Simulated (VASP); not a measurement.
# DyTe (Fm-3m) in VASP: a series of runs, part 4 of 6

VASP 6.6.1. The steps go on from the part before.

## (24) Equation of state, PBE, collinear spin, ferromagnetic start, 27.41 Å³/atom

INCAR reads:

```
SYSTEM = DyTe
PREC     = Accurate       ! precision mode
ENCUT    = 460            ! plane-wave cutoff, eV
EDIFF    = 1E-6           ! SCF threshold, eV
ISMEAR   = 0              ! smearing method
SIGMA    = 0.05           ! smearing width, eV
LREAL    = .FALSE.        ! projectors in reciprocal space
LASPH    = .TRUE.         ! aspherical terms in the spheres
NELM     = 100            ! most SCF steps
ALGO     = Normal         ! electronic algorithm
ISIF     = 2              ! what is computed and relaxed
LWAVE    = .FALSE.        ! write WAVECAR
LCHARG   = .FALSE.        ! write CHGCAR
ISPIN    = 2              ! spin polarisation
MAGMOM   = 5 0            ! initial moments
LORBIT   = 11             ! projections on sites
LMAXMIX  = 6              ! l up to which the mixer works
GGA      = PE             ! functional
ADDGRID  = .FALSE.
```

KPOINTS reads:

```
Automatic mesh
0
G
  4 4 4
  0 0 0
```

POSCAR reads:

```
DyTe
1.0
    0.0000000000      3.0152302195      3.0152302195
    3.0152302195      0.0000000000      3.0152302195
    3.0152302195      3.0152302195      0.0000000000
Dy Te
1 1
Direct
    0.0000000000      0.0000000000      0.0000000000
    0.5000000000      0.5000000000      0.5000000000
```

Potentials or basis: VASP PAW PBE potentials, release 64 (Dy, Te).

Launch:

```console
> cat potpaw_PBE.64/Dy/POTCAR potpaw_PBE.64/Te/POTCAR > POTCAR
> mpirun -np 1 vasp_std > vasp.out
```

It took 49 s on 1 thread of Intel Xeon Platinum 8559C (Emerald Rapids), shared host; peak memory 0.2 GiB.

These settings aren't checked as converged: the numbers below hold their error.

Results:

```yaml
Free_energy: -13.9577 eV
Pressure: 7.8 GPa
Band_gap_on_the_k_mesh: none (metal or under the smearing width)
Net_moment: 4.28 μB per cell
Site_moments: Dy +4.30; Te -0.02 μB
Valence_electrons_inside_the_program's_atomic_spheres: Dy 17.89; Te 3.57
```

Caveat: the k mesh is coarse (spacing up to 0.45 Å⁻¹), so the values aren't converged; the magnetic or orbital state may not be the lowest; spin-orbit coupling is left out, which moves the levels of the heavy elements; without U or exact exchange the f levels are misplaced, which can shift volumes.

## (25) Equation of state, PBE, collinear spin, ferromagnetic start, 29.11 Å³/atom

INCAR is that of step 24.

KPOINTS is that of step 24.

POSCAR reads:

```
DyTe
1.0
    0.0000000000      3.0761603773      3.0761603773
    3.0761603773      0.0000000000      3.0761603773
    3.0761603773      3.0761603773      0.0000000000
Dy Te
1 1
Direct
    0.0000000000      0.0000000000      0.0000000000
    0.5000000000      0.5000000000      0.5000000000
```

Launch:

```console
> cat potpaw_PBE.64/Dy/POTCAR potpaw_PBE.64/Te/POTCAR > POTCAR
> mpirun -np 1 vasp_std > vasp.out
```

Wall time 52 s (1 thread of Intel Xeon Platinum 8559C (Emerald Rapids), shared host); peak memory 0.2 GiB.

These settings aren't checked as converged: the numbers below hold their error.

Results:

```yaml
Free_energy: -14.0837 eV
Pressure: 3.7 GPa
Band_gap_on_the_k_mesh: none (metal or under the smearing width)
Net_moment: 4.28 μB per cell
Site_moments: Dy +4.29; Te -0.02 μB
Valence_electrons_inside_the_program's_atomic_spheres: Dy 17.85; Te 3.54
```

Caveat: the k mesh is coarse (spacing up to 0.44 Å⁻¹), so the values aren't converged; the magnetic or orbital state may not be the lowest; spin-orbit coupling is left out, which moves the levels of the heavy elements; without U or exact exchange the f levels are misplaced, which can shift volumes.

## (26) Equation of state, PBE, collinear spin, ferromagnetic start, 27.41 Å³/atom

Edit INCAR of step 25 so:

```diff
@@ -2,3 +2,3 @@
 PREC     = Accurate       ! precision mode
-ENCUT    = 460            ! plane-wave cutoff, eV
+ENCUT    = 520            ! plane-wave cutoff, eV
 EDIFF    = 1E-6           ! SCF threshold, eV
```

KPOINTS is that of step 25.

POSCAR reads:

```
DyTe
1.0
    0.0000000000      3.0152302195      3.0152302195
    3.0152302195      0.0000000000      3.0152302195
    3.0152302195      3.0152302195      0.0000000000
Dy Te
1 1
Direct
    0.0000000000      0.0000000000      0.0000000000
    0.5000000000      0.5000000000      0.5000000000
```

Launch:

```console
> cat potpaw_PBE.64/Dy/POTCAR potpaw_PBE.64/Te/POTCAR > POTCAR
> mpirun -np 1 vasp_std > vasp.out
```

Wall time 37 s (1 thread of Intel Xeon Platinum 8559C (Emerald Rapids), shared host); peak memory 0.2 GiB.

These settings aren't checked as converged: the numbers below hold their error.

What came out:

- Free energy: -13.9617 eV
- Pressure: 8.1 GPa
- Band gap on the k mesh: none (metal or under the smearing width)
- Net moment: 4.28 μB per cell
- Site moments: Dy +4.30; Te -0.02 μB
- Valence electrons inside the program's atomic spheres: Dy 17.89; Te 3.58

Caveat: the k mesh is coarse (spacing up to 0.45 Å⁻¹), so the values aren't converged; the magnetic or orbital state may not be the lowest; spin-orbit coupling is left out, which moves the levels of the heavy elements; without U or exact exchange the f levels are misplaced, which can shift volumes.

## (27) Equation of state, PBE, collinear spin, ferromagnetic start, 29.11 Å³/atom

INCAR is that of step 26.

KPOINTS is that of step 26.

POSCAR reads:

```
DyTe
1.0
    0.0000000000      3.0761603773      3.0761603773
    3.0761603773      0.0000000000      3.0761603773
    3.0761603773      3.0761603773      0.0000000000
Dy Te
1 1
Direct
    0.0000000000      0.0000000000      0.0000000000
    0.5000000000      0.5000000000      0.5000000000
```

Potentials or basis: VASP PAW PBE potentials, release 64 (Dy, Te).

Launch:

```console
> cat potpaw_PBE.64/Dy/POTCAR potpaw_PBE.64/Te/POTCAR > POTCAR
> mpirun -np 1 vasp_std > vasp.out
```

It took 48 s on 1 thread of Intel Xeon Platinum 8559C (Emerald Rapids), shared host; peak memory 0.21 GiB.

These settings aren't checked as converged: the numbers below hold their error.

Results:

| Quantity | Value |
| --- | --- |
| Free energy | -14.0877 eV |
| Pressure | 3.9 GPa |
| Band gap on the k mesh | none (metal or under the smearing width) |
| Net moment | 4.28 μB per cell |
| Site moments | Dy +4.29; Te -0.02 μB |
| Valence electrons inside the program's atomic spheres | Dy 17.85; Te 3.54 |

Caveat: the k mesh is coarse (spacing up to 0.44 Å⁻¹), so the values aren't converged; the magnetic or orbital state may not be the lowest; spin-orbit coupling is left out, which moves the levels of the heavy elements; without U or exact exchange the f levels are misplaced, which can shift volumes.

## (28) Equation of state, PBE, collinear spin, ferromagnetic start, 27.41 Å³/atom

Edit INCAR of step 27 so:

```diff
@@ -2,3 +2,3 @@
 PREC     = Accurate       ! precision mode
-ENCUT    = 520            ! plane-wave cutoff, eV
+ENCUT    = 650            ! plane-wave cutoff, eV
 EDIFF    = 1E-6           ! SCF threshold, eV
```

KPOINTS is that of step 27.

POSCAR reads:

```
DyTe
1.0
    0.0000000000      3.0152302195      3.0152302195
    3.0152302195      0.0000000000      3.0152302195
    3.0152302195      3.0152302195      0.0000000000
Dy Te
1 1
Direct
    0.0000000000      0.0000000000      0.0000000000
    0.5000000000      0.5000000000      0.5000000000
```

Launch:

```console
> cat potpaw_PBE.64/Dy/POTCAR potpaw_PBE.64/Te/POTCAR > POTCAR
> mpirun -np 1 vasp_std > vasp.out
```

Run time: 77 s. Hardware: 1 thread of Intel Xeon Platinum 8559C (Emerald Rapids), shared host; peak memory 0.24 GiB.

These settings aren't checked as converged: the numbers below hold their error.

Results:

* Free energy: -13.9635 eV
* Pressure: 8.0 GPa
* Band gap on the k mesh: none (metal or under the smearing width)
* Net moment: 4.28 μB per cell
* Site moments: Dy +4.30; Te -0.02 μB
* Valence electrons inside the program's atomic spheres: Dy 17.89; Te 3.57

Caveat: the k mesh is coarse (spacing up to 0.45 Å⁻¹), so the values aren't converged; the magnetic or orbital state may not be the lowest; spin-orbit coupling is left out, which moves the levels of the heavy elements; without U or exact exchange the f levels are misplaced, which can shift volumes.

## (29) Equation of state, PBE, collinear spin, ferromagnetic start, 29.11 Å³/atom

INCAR is that of step 28.

KPOINTS is that of step 28.

POSCAR reads:

```
DyTe
1.0
    0.0000000000      3.0761603773      3.0761603773
    3.0761603773      0.0000000000      3.0761603773
    3.0761603773      3.0761603773      0.0000000000
Dy Te
1 1
Direct
    0.0000000000      0.0000000000      0.0000000000
    0.5000000000      0.5000000000      0.5000000000
```

Launch:

```console
> cat potpaw_PBE.64/Dy/POTCAR potpaw_PBE.64/Te/POTCAR > POTCAR
> mpirun -np 1 vasp_std > vasp.out
```

It took 83 s on 1 thread of Intel Xeon Platinum 8559C (Emerald Rapids), shared host; peak memory 0.25 GiB.

The run converged, but some of its settings lie outside the range that counts as converged, so its numbers aren't taken as properties of the crystal.

What came out:

* Free energy: -14.0895 eV
* Pressure: 3.7 GPa
* Band gap on the k mesh: none (metal or under the smearing width)
* Net moment: 4.28 μB per cell
* Site moments: Dy +4.29; Te -0.02 μB
* Valence electrons inside the program's atomic spheres: Dy 17.85; Te 3.54

Caveat: the k mesh is coarse (spacing up to 0.44 Å⁻¹), so the values aren't converged; the magnetic or orbital state may not be the lowest; spin-orbit coupling is left out, which moves the levels of the heavy elements; without U or exact exchange the f levels are misplaced, which can shift volumes.

## (30) Equation of state, PBE, collinear spin, ferromagnetic start, 27.41 Å³/atom

Edit INCAR of step 29 so:

```diff
@@ -2,3 +2,3 @@
 PREC     = Accurate       ! precision mode
-ENCUT    = 650            ! plane-wave cutoff, eV
+ENCUT    = 280            ! plane-wave cutoff, eV
 EDIFF    = 1E-6           ! SCF threshold, eV
```

KPOINTS reads:

```
Automatic mesh
0
G
  7 7 7
  0 0 0
```

POSCAR reads:

```
DyTe
1.0
    0.0000000000      3.0152302195      3.0152302195
    3.0152302195      0.0000000000      3.0152302195
    3.0152302195      3.0152302195      0.0000000000
Dy Te
1 1
Direct
    0.0000000000      0.0000000000      0.0000000000
    0.5000000000      0.5000000000      0.5000000000
```

Potentials or basis: VASP PAW PBE potentials, release 64 (Dy, Te).

Launch:

```console
> cat potpaw_PBE.64/Dy/POTCAR potpaw_PBE.64/Te/POTCAR > POTCAR
> mpirun -np 1 vasp_std > vasp.out
```

Run time: 34 s. Hardware: 1 thread of Intel Xeon Platinum 8559C (Emerald Rapids), shared host; peak memory 0.15 GiB.

The run converged, but a check on its numbers failed (symmetry, net force, bounds or a known fault of this set-up), so they aren't taken as properties of the crystal.

Caveat: the cutoff lies under the usual one of these potentials, so the numbers hold a large basis-set error; the magnetic or orbital state may not be the lowest; spin-orbit coupling is left out, which moves the levels of the heavy elements; without U or exact exchange the f levels are misplaced, which can shift volumes.

## (31) Equation of state, PBE, collinear spin, ferromagnetic start, 29.11 Å³/atom

INCAR is that of step 30.

KPOINTS is that of step 30.

POSCAR reads:

```
DyTe
1.0
    0.0000000000      3.0761603773      3.0761603773
    3.0761603773      0.0000000000      3.0761603773
    3.0761603773      3.0761603773      0.0000000000
Dy Te
1 1
Direct
    0.0000000000      0.0000000000      0.0000000000
    0.5000000000      0.5000000000      0.5000000000
```

Launch:

```console
> cat potpaw_PBE.64/Dy/POTCAR potpaw_PBE.64/Te/POTCAR > POTCAR
> mpirun -np 1 vasp_std > vasp.out
```

Run time: 36 s. Hardware: 1 thread of Intel Xeon Platinum 8559C (Emerald Rapids), shared host; peak memory 0.16 GiB.

The run converged, but a check on its numbers failed (symmetry, net force, bounds or a known fault of this set-up), so they aren't taken as properties of the crystal.

Caveat: the cutoff lies under the usual one of these potentials, so the numbers hold a large basis-set error; the magnetic or orbital state may not be the lowest; spin-orbit coupling is left out, which moves the levels of the heavy elements; without U or exact exchange the f levels are misplaced, which can shift volumes.

## (32) Equation of state, PBE, collinear spin, ferromagnetic start, 27.41 Å³/atom

Edit INCAR of step 31 so:

```diff
@@ -2,3 +2,3 @@
 PREC     = Accurate       ! precision mode
-ENCUT    = 280            ! plane-wave cutoff, eV
+ENCUT    = 340            ! plane-wave cutoff, eV
 EDIFF    = 1E-6           ! SCF threshold, eV
```

KPOINTS is that of step 31.

POSCAR reads:

```
DyTe
1.0
    0.0000000000      3.0152302195      3.0152302195
    3.0152302195      0.0000000000      3.0152302195
    3.0152302195      3.0152302195      0.0000000000
Dy Te
1 1
Direct
    0.0000000000      0.0000000000      0.0000000000
    0.5000000000      0.5000000000      0.5000000000
```

Launch:

```console
> cat potpaw_PBE.64/Dy/POTCAR potpaw_PBE.64/Te/POTCAR > POTCAR
> mpirun -np 1 vasp_std > vasp.out
```

It took 61 s on 1 thread of Intel Xeon Platinum 8559C (Emerald Rapids), shared host; peak memory 0.19 GiB.

The run converged, but some of its settings lie outside the range that counts as converged, so its numbers aren't taken as properties of the crystal.

What came out:

| Quantity | Value |
| --- | --- |
| Free energy | -13.9211 eV |
| Band gap on the k mesh | none (metal or under the smearing width) |
| Net moment | 4.38 μB per cell |
| Site moments | Dy +4.34; Te -0.02 μB |
| Valence electrons inside the program's atomic spheres | Dy 17.87; Te 3.57 |

Caveat: the cutoff is under 1.25 times the usual one of these potentials, so pressure, stress and relaxed cells hold a basis-set (Pulay) error; the magnetic or orbital state may not be the lowest; spin-orbit coupling is left out, which moves the levels of the heavy elements; without U or exact exchange the f levels are misplaced, which can shift volumes.

## (33) Equation of state, PBE, collinear spin, ferromagnetic start, 29.11 Å³/atom

INCAR is that of step 32.

KPOINTS is that of step 32.

POSCAR reads:

```
DyTe
1.0
    0.0000000000      3.0761603773      3.0761603773
    3.0761603773      0.0000000000      3.0761603773
    3.0761603773      3.0761603773      0.0000000000
Dy Te
1 1
Direct
    0.0000000000      0.0000000000      0.0000000000
    0.5000000000      0.5000000000      0.5000000000
```

Potentials or basis: VASP PAW PBE potentials, release 64 (Dy, Te).

Launch:

```console
> cat potpaw_PBE.64/Dy/POTCAR potpaw_PBE.64/Te/POTCAR > POTCAR
> mpirun -np 1 vasp_std > vasp.out
```

It took 41 s on 1 thread of Intel Xeon Platinum 8559C (Emerald Rapids), shared host; peak memory 0.18 GiB.

These settings aren't checked as converged: the numbers below hold their error.

Results:

```yaml
Free_energy: -14.0470 eV
Band_gap_on_the_k_mesh: none (metal or under the smearing width)
Net_moment: 4.37 μB per cell
Site_moments: Dy +4.32; Te -0.02 μB
Valence_electrons_inside_the_program's_atomic_spheres: Dy 17.83; Te 3.54
```

Caveat: the cutoff is under 1.25 times the usual one of these potentials, so pressure, stress and relaxed cells hold a basis-set (Pulay) error; the magnetic or orbital state may not be the lowest; spin-orbit coupling is left out, which moves the levels of the heavy elements; without U or exact exchange the f levels are misplaced, which can shift volumes.

## (34) Equation of state, PBE, collinear spin, ferromagnetic start, 27.41 Å³/atom

Edit INCAR of step 33 so:

```diff
@@ -2,3 +2,3 @@
 PREC     = Accurate       ! precision mode
-ENCUT    = 340            ! plane-wave cutoff, eV
+ENCUT    = 280            ! plane-wave cutoff, eV
 EDIFF    = 1E-6           ! SCF threshold, eV
```

KPOINTS reads:

```
Automatic mesh
0
G
  8 8 8
  0 0 0
```

POSCAR reads:

```
DyTe
1.0
    0.0000000000      3.0152302195      3.0152302195
    3.0152302195      0.0000000000      3.0152302195
    3.0152302195      3.0152302195      0.0000000000
Dy Te
1 1
Direct
    0.0000000000      0.0000000000      0.0000000000
    0.5000000000      0.5000000000      0.5000000000
```

Launch:

```console
> cat potpaw_PBE.64/Dy/POTCAR potpaw_PBE.64/Te/POTCAR > POTCAR
> mpirun -np 1 vasp_std > vasp.out
```

Run time: 49 s. Hardware: 1 thread of Intel Xeon Platinum 8559C (Emerald Rapids), shared host; peak memory 0.16 GiB.

The run converged, but a check on its numbers failed (symmetry, net force, bounds or a known fault of this set-up), so they aren't taken as properties of the crystal.

Caveat: the cutoff lies under the usual one of these potentials, so the numbers hold a large basis-set error; the magnetic or orbital state may not be the lowest; spin-orbit coupling is left out, which moves the levels of the heavy elements; without U or exact exchange the f levels are misplaced, which can shift volumes.

## (35) Equation of state, PBE, collinear spin, ferromagnetic start, 29.11 Å³/atom

INCAR is that of step 34.

KPOINTS is that of step 34.

POSCAR reads:

```
DyTe
1.0
    0.0000000000      3.0761603773      3.0761603773
    3.0761603773      0.0000000000      3.0761603773
    3.0761603773      3.0761603773      0.0000000000
Dy Te
1 1
Direct
    0.0000000000      0.0000000000      0.0000000000
    0.5000000000      0.5000000000      0.5000000000
```

Launch:

```console
> cat potpaw_PBE.64/Dy/POTCAR potpaw_PBE.64/Te/POTCAR > POTCAR
> mpirun -np 1 vasp_std > vasp.out
```

It took 46 s on 1 thread of Intel Xeon Platinum 8559C (Emerald Rapids), shared host; peak memory 0.17 GiB.

The run converged, but a check on its numbers failed (symmetry, net force, bounds or a known fault of this set-up), so they aren't taken as properties of the crystal.

Caveat: the cutoff lies under the usual one of these potentials, so the numbers hold a large basis-set error; the magnetic or orbital state may not be the lowest; spin-orbit coupling is left out, which moves the levels of the heavy elements; without U or exact exchange the f levels are misplaced, which can shift volumes.

## (36) Equation of state, PBE, collinear spin, ferromagnetic start, 27.41 Å³/atom

Edit INCAR of step 35 so:

```diff
@@ -2,3 +2,3 @@
 PREC     = Accurate       ! precision mode
-ENCUT    = 280            ! plane-wave cutoff, eV
+ENCUT    = 400            ! plane-wave cutoff, eV
 EDIFF    = 1E-6           ! SCF threshold, eV
```

KPOINTS reads:

```
Automatic mesh
0
G
  7 7 7
  0 0 0
```

POSCAR reads:

```
DyTe
1.0
    0.0000000000      3.0152302195      3.0152302195
    3.0152302195      0.0000000000      3.0152302195
    3.0152302195      3.0152302195      0.0000000000
Dy Te
1 1
Direct
    0.0000000000      0.0000000000      0.0000000000
    0.5000000000      0.5000000000      0.5000000000
```

Potentials or basis: VASP PAW PBE potentials, release 64 (Dy, Te).

Launch:

```console
> cat potpaw_PBE.64/Dy/POTCAR potpaw_PBE.64/Te/POTCAR > POTCAR
> mpirun -np 1 vasp_std > vasp.out
```

Wall time 72 s (1 thread of Intel Xeon Platinum 8559C (Emerald Rapids), shared host); peak memory 0.19 GiB.

The run converged, but some of its settings lie outside the range that counts as converged, so its numbers aren't taken as properties of the crystal.

What came out:

- Free energy: -13.9328 eV
- Pressure: 7.5 GPa
- Band gap on the k mesh: none (metal or under the smearing width)
- Net moment: 4.38 μB per cell
- Site moments: Dy +4.35; Te -0.02 μB
- Valence electrons inside the program's atomic spheres: Dy 17.88; Te 3.57

Caveat: the cutoff is under 1.25 times the usual one of these potentials, so pressure, stress and relaxed cells hold a basis-set (Pulay) error; the magnetic or orbital state may not be the lowest; spin-orbit coupling is left out, which moves the levels of the heavy elements; without U or exact exchange the f levels are misplaced, which can shift volumes.

(Continued in part 5 of 6.)
